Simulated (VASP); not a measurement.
# BaS (Fm-3m) in VASP: a series of runs

The runs below take BaS through single point, relaxation of cell and atoms, with PBE.

All numbers are computed with VASP 6.6.1; they aren't measurements. Logs are shortened: lines on timing, memory, paths and dates and some standing lists are left out, and cuts for length are marked.

## (1) Starting point

Symmetry: Fm-3m, No. 225, cubic system. Conventional cell: a = 6.429 Å, b = 6.429 Å, c = 6.429 Å, α = 90.00°, β = 90.00°, γ = 90.00°. Ba (site symmetry m-3m) has 6 S at 3.21 Å as nearest neighbours. S (site symmetry m-3m) has 6 Ba at 3.21 Å as nearest neighbours.

The cell is a database's computed one.

## (2) Single point, PBE

INCAR reads:

```
  PREC = Accurate
  ENCUT = 520
  EDIFF = 1E-6
  ISMEAR = -1
  SIGMA = 0.01
  LREAL = F
  LASPH = T
  NELM = 80
  ALGO = Normal
  ISIF = 2
  LWAVE = F
  LCHARG = F
  GGA = PE
  NBANDS = 15
```

KPOINTS reads:

```
Automatic mesh
0
Gamma
  7 7 7
```

POSCAR reads:

```
BaS
1.0
    0.0000000000      3.2142651078      3.2142651078
    3.2142651078      0.0000000000      3.2142651078
    3.2142651078      3.2142651078      0.0000000000
Ba S
1 1
Direct
    0.0000000000      0.0000000000      0.0000000000
    0.5000000000      0.5000000000      0.5000000000
```

Potentials or basis: VASP PAW PBE potentials, release 64 (Ba_sv, S).

Run with:

```console
cat potpaw_PBE.64/Ba_sv/POTCAR potpaw_PBE.64/S/POTCAR > POTCAR
mpirun -np 1 vasp_std > vasp.out
```

OUTCAR:

```text
PREC = Accurate
   ENCUT = 520
   EDIFF = 1E-6
   ISMEAR = -1
   LREAL = F
   LASPH = T
   NELM = 80
   ISIF = 2
   GGA = PE

 ion  position               nearest neighbor table
   1  0.000  0.000  0.000-   2 3.21   2 3.21   2 3.21   2 3.21   2 3.21   2 3.21
   2  0.500  0.500  0.500-   1 3.21   1 3.21   1 3.21   1 3.21   1 3.21   1 3.21

  LATTYP: Found a face centered cubic cell.
 ALAT       =     6.4285302156

  Lattice vectors:

 A1 = (   0.0000000000,   3.2142651078,   3.2142651078)
 A2 = (   3.2142651078,   0.0000000000,   3.2142651078)
 A3 = (   3.2142651078,   3.2142651078,   0.0000000000)

Analysis of symmetry for initial positions (statically):
=====================================================================
 Subroutine PRICEL returns:
 Original cell was already a primitive cell.

 Routine SETGRP: Setting up the symmetry group for a
 face centered cubic supercell.

 Subroutine GETGRP returns: Found 48 space group operations
 (whereof 48 operations were pure point group operations)
 out of a pool of 48 trial point group operations.

The static configuration has the point symmetry O_h .

Analysis of symmetry for dynamics (positions and initial velocities):
=====================================================================
 Subroutine PRICEL returns:
 Original cell was already a primitive cell.

 Routine SETGRP: Setting up the symmetry group for a
 face centered cubic supercell.

 Subroutine GETGRP returns: Found 48 space group operations
 (whereof 48 operations were pure point group operations)
 out of a pool of 48 trial point group operations.

The dynamic configuration has the point symmetry O_h .

 Subroutine INISYM returns: Found 48 space group operations
 (whereof 48 operations are pure point group operations),
 and found     1 'primitive' translations

----------------------------------------------------------------------------------------

                                     Primitive cell

  volume of cell :      66.4164

  direct lattice vectors                    reciprocal lattice vectors
     0.000000000  3.214265108  3.214265108    -0.155556553  0.155556553  0.155556553
     3.214265108  0.000000000  3.214265108     0.155556553 -0.155556553  0.155556553
     3.214265108  3.214265108  0.000000000     0.155556553  0.155556553 -0.155556553

  length of vectors
     4.545657309  4.545657309  4.545657309     0.269431853  0.269431853  0.269431853

  position of ions in fractional coordinates (direct lattice)
     0.000000000  0.000000000  0.000000000
     0.500000000  0.500000000  0.500000000

  ion indices of the primitive-cell ions
   primitive index   ion index
                 1           1
                 2           2

----------------------------------------------------------------------------------------

 KPOINTS: Automatic mesh

Automatic generation of k-mesh.
 Grid dimensions read from file:
 generate k-points for:    7    7    7

 Generating k-lattice:

  Cartesian coordinates                     Fractional coordinates (reciprocal lattice)
    -0.022222365  0.022222365  0.022222365     0.142857143  0.000000000  0.000000000
     0.022222365 -0.022222365  0.022222365     0.000000000  0.142857143  0.000000000
     0.022222365  0.022222365 -0.022222365     0.000000000  0.000000000  0.142857143

  Length of vectors
     0.038490265  0.038490265  0.038490265

  Shift w.r.t. Gamma in fractional coordinates (k-lattice)
     0.000000000  0.000000000  0.000000000

 Subroutine IBZKPT returns following result:
 ===========================================

 Found     20 irreducible k-points:

 Following reciprocal coordinates:
            Coordinates               Weight
  0.000000  0.000000  0.000000      1.000000
  0.142857  0.000000  0.000000      8.000000
  0.285714  0.000000  0.000000      8.000000
  0.428571  0.000000  0.000000      8.000000
  0.142857  0.142857  0.000000      6.000000
  0.285714  0.142857  0.000000     24.000000
[... 12 lines left out ...]
 -0.428571  0.428571  0.142857     24.000000
 -0.285714  0.428571  0.142857     24.000000
   k-points           NKPTS =     20   k-points in BZ     NKDIM =     20   number of bands    NBANDS=     15
   number of dos      NEDOS =    301   number of ions     NIONS =      2
   total plane-waves  NPLWV =  46656
   dimension x,y,z NGX =    36 NGY =   36 NGZ =   36
   dimension x,y,z NGXF=    72 NGYF=   72 NGZF=   72
   ions per type =               1   1
   NGX,Y,Z   is equivalent  to a cutoff of  13.17, 13.17, 13.17 a.u.
   NGXF,Y,Z  is equivalent  to a cutoff of  26.33, 26.33, 26.33 a.u.
 SYSTEM =  unknown system
   PREC   = accura    normal or accurate (medium, high low for compatibility)
   ISTART =      0    job   : 0-new  1-cont  2-samecut
   ICHARG =      2    charge: 1-file 2-atom 10-const
   ISPIN  =      1    spin polarized calculation?
   LNONCOLLINEAR =      F non collinear calculations
   LSORBIT =      F    spin-orbit coupling
   LASPH  =      T    aspherical Exc in radial PAW
   ENCUT  =  520.0 eV  38.22 Ry    6.18 a.u.   8.45  8.45  8.45*2*pi/ulx,y,z
   NELM   =     80;   NELMIN=  2; NELMDL= -5     # of ELM steps
   EDIFF  = 0.1E-05   stopping-criterion for ELM
   LREAL  =      F    real-space projection
   EDIFFG = 0.1E-04   stopping-criterion for IOM
   NSW    =      0    number of steps for IOM
   IBRION =     -1    ionic relax: 0-MD 1-quasi-New 2-CG
   NFREE  =      0    steps in history (QN), initial steepest desc. (CG)
   ISIF   =      2    stress and relaxation
   ISYM   =      2    0-nonsym 1-usesym 2-fastsym
   POTIM  = 0.5000    time-step for ionic-motion
   TEBEG  =    0.0;   TEEND  =   0.0 temperature during run
   PSTRESS=    0.0 pullay stress
   NELECT =      16.0000    total number of electrons
   NUPDOWN=      -1.0000    fix difference up-down
   EMIN   =  10.00;   EMAX   =-10.00  energy-range for DOS
   EFERMI =   0.00;   METHOD = LEGACY
   ISMEAR =    -1;   SIGMA  =   0.01  broadening in eV -4-tet -1-fermi 0-gaus
   EFERMI_NEDOS =   21; number of points for ismear=-14 and -15
   IALGO  =     38    algorithm
   IMIX   =      4    mixing-type and parameters
     AMIX     =   0.40;   BMIX     =  1.00
     AMIX_MAG =   1.60;   BMIX_MAG =  1.00
  volume/ion in A,a.u.               =      33.21       224.10
  Fermi-wavevector in a.u.,A,eV,Ry     =   1.018646  1.924961 14.117935  1.037639
  Thomas-Fermi vector in A             =   2.152115
   LORBIT       =      0    0 simple, 1 ext, 2 COOP (PROOUT), +10 PAW based schemes
   GGA     = PE    functional components
   LHFCALC =     F    Hartree Fock is set to
   AEXX    =    0.0000 exact exchange contribution
   IVDW    =     0    specifies the selected vdW correction
   LEPSILON=     F    determine dielectric tensor
   LRPA    =     F    only Hartree local field effects (RPA)
 non-spin polarized calculation
  energy-cutoff  :      520.00
  volume of cell :       66.42
 maximum number of plane-waves:      1808
 NGX is ok and might be reduce to    36
   NGX = 17   NGY = 17   NGZ = 17

 number of electron      16.0000002 magnetization

 Free energy of the ion-electron system (eV)
  ---------------------------------------------------
  ext. energy  EPLUGINS =         0.00000000
  ---------------------------------------------------
  free energy    TOTEN  =       -10.19263417 eV

  energy without entropy =      -10.19263417  energy(sigma->0) =      -10.19263417

 E-fermi :   1.6333     XC(G=0):  -8.5463

 val. band max:        1.3552476517   @ k =   0.0000   0.0000   0.0000
 cond. band min:       3.5524340131   @ k =   0.4286   0.4286   0.0000
 fundamental gap:      2.1971863614
 Fermi energy:         1.6333476490

 k-point     1 :       0.0000    0.0000    0.0000
  band No.  band energies     occupation
      1     -24.7807      2.00000
      2      -9.8384      2.00000
      3      -9.8384      2.00000
      4      -9.8384      2.00000
      5      -8.9758      2.00000
      6       1.3552      2.00000
      7       1.3552      2.00000
      8       1.3552      2.00000
      9       4.8617      0.00000
     10       5.2206      0.00000
     11       5.2206      0.00000
     12       5.2206      0.00000
     13       6.1264      0.00000
     14       6.1264      0.00000
     15      10.0565      0.00000

 k-point     2 :       0.1429    0.0000    0.0000
  band No.  band energies     occupation
      1     -24.7732      2.00000
      2     -10.1649      2.00000
      3      -9.8454      2.00000
      4      -9.8454      2.00000
      5      -8.6319      2.00000
      6       0.8545      2.00000
      7       1.1001      2.00000
      8       1.1001      2.00000
      9       5.2206      0.00000
     10       5.5168      0.00000
     11       5.5168      0.00000
     12       5.6198      0.00000
     13       6.6930      0.00000
     14       6.6930      0.00000
     15      10.8371      0.00000

 k-point     3 :       0.2857    0.0000    0.0000
  band No.  band energies     occupation
      1     -24.7560      2.00000
      2     -10.6030      2.00000
      3      -9.8608      2.00000
      4      -9.8608      2.00000
      5      -8.1520      2.00000
      6       0.0413      2.00000
      7       0.6423      2.00000
      8       0.6423      2.00000
      9       5.5707      0.00000
     10       6.3289      0.00000
     11       6.3289      0.00000
     12       6.9461      0.00000
     13       8.0559      0.00000
     14       8.0559      0.00000
     15      11.8155      0.00000

 k-point     4 :       0.4286    0.0000    0.0000
  band No.  band energies     occupation
      1     -24.7422      2.00000
      2     -10.8589      2.00000
      3      -9.8731      2.00000
      4      -9.8731      2.00000
      5      -7.8592      2.00000
      6      -0.4708      2.00000
      7       0.3448      2.00000
      8       0.3448      2.00000
      9       6.3911      0.00000
     10       7.3224      0.00000
     11       7.3581      0.00000
     12       7.3581      0.00000
     13       9.5861      0.00000
     14       9.5861      0.00000
     15      10.8774      0.00000
[... 235 lines left out ...]
 k-point    18 :      -0.4286    0.2857    0.1429
  band No.  band energies     occupation
      1     -24.7341      2.00000
      2     -10.6287      2.00000
      3     -10.0455      2.00000
      4      -9.9486      2.00000
      5      -8.1756      2.00000
      6      -0.0027      2.00000
      7       0.5052      2.00000
      8       0.7594      2.00000
      9       5.4425      0.00000
     10       6.5568      0.00000
     11       7.7004      0.00000
     12       7.9147      0.00000
     13       9.0750      0.00000
     14      10.1555      0.00000
     15      10.4440      0.00000

 k-point    19 :      -0.4286    0.4286    0.1429
  band No.  band energies     occupation
      1     -24.7301      2.00000
      2     -10.3878      2.00000
      3     -10.0852      2.00000
      4     -10.0596      2.00000
      5      -8.5017      2.00000
      6       0.5044      2.00000
      7       0.7317      2.00000
      8       1.0031      2.00000
      9       4.3579      0.00000
     10       7.1127      0.00000
     11       7.4610      0.00000
     12       8.3780      0.00000
     13       8.6007      0.00000
     14       9.3061      0.00000
     15      10.6571      0.00000

 k-point    20 :      -0.2857    0.4286    0.1429
  band No.  band energies     occupation
      1     -24.7288      2.00000
      2     -10.4189      2.00000
      3     -10.1739      2.00000
      4     -10.0370      2.00000
      5      -8.3565      2.00000
      6       0.2417      2.00000
      7       0.7681      2.00000
      8       0.8259      2.00000
      9       5.2767      0.00000
     10       6.1696      0.00000
     11       7.6679      0.00000
     12       8.3464      0.00000
     13       8.4863      0.00000
     14      10.3609      0.00000
     15      11.4195      0.00000

------------------------ aborting loop because EDIFF is reached ----------------------------------------

  FORCE on cell =-STRESS in cart. coord.  units (eV):
  Direction    XX          YY          ZZ          XY          YZ          ZX
  --------------------------------------------------------------------------------------
  -------------------------------------------------------------------------------------
  Total        0.2271245      0.2271245      0.2271245      0.0000000      0.0000000      0.0000000
  in kB        5.4789769      5.4789769      5.4789769      0.0000000      0.0000000      0.0000000
  external PRESSURE =       5.4789769 kB  Pullay stress =       0.0000000 kB

 VOLUME and BASIS-vectors are now :
 -----------------------------------------------------------------------------
  energy-cutoff  :      520.00
  volume of cell :       66.42
      direct lattice vectors                 reciprocal lattice vectors
     0.000000000  3.214265108  3.214265108    -0.155556553  0.155556553  0.155556553
     3.214265108  0.000000000  3.214265108     0.155556553 -0.155556553  0.155556553
     3.214265108  3.214265108  0.000000000     0.155556553  0.155556553 -0.155556553

 POSITION                                       TOTAL-FORCE (eV/Angst)
 -----------------------------------------------------------------------------------
      0.00000      0.00000      0.00000        -0.000000      0.000000     -0.000000
      3.21427      3.21427      3.21427         0.000000      0.000000      0.000000
 -----------------------------------------------------------------------------------
    total drift:                                0.000000      0.000000      0.000000

  FREE ENERGIE OF THE ION-ELECTRON SYSTEM (eV)
  ---------------------------------------------------
  free  energy   TOTEN  =       -10.1926341747 eV

  energy  without entropy=      -10.1926341747  energy(sigma->0) =      -10.19263417
```

It took 8.2 s on 1 thread of Intel Xeon 6975P-C (Granite Rapids), shared host; peak memory 0.2 GiB.

What came out:

```
Free energy            : -10.1926 eV
Pressure               : 0.5 GPa
Band gap on the k mesh : 2.20 eV, indirect (least direct gap 2.35 eV)
```

Caveat: spin-orbit coupling is left out, which moves the levels of the heavy elements; an odd mesh through Γ misses points on the zone boundary, where band edges often lie.

(Part 1 of 2 ends here.)
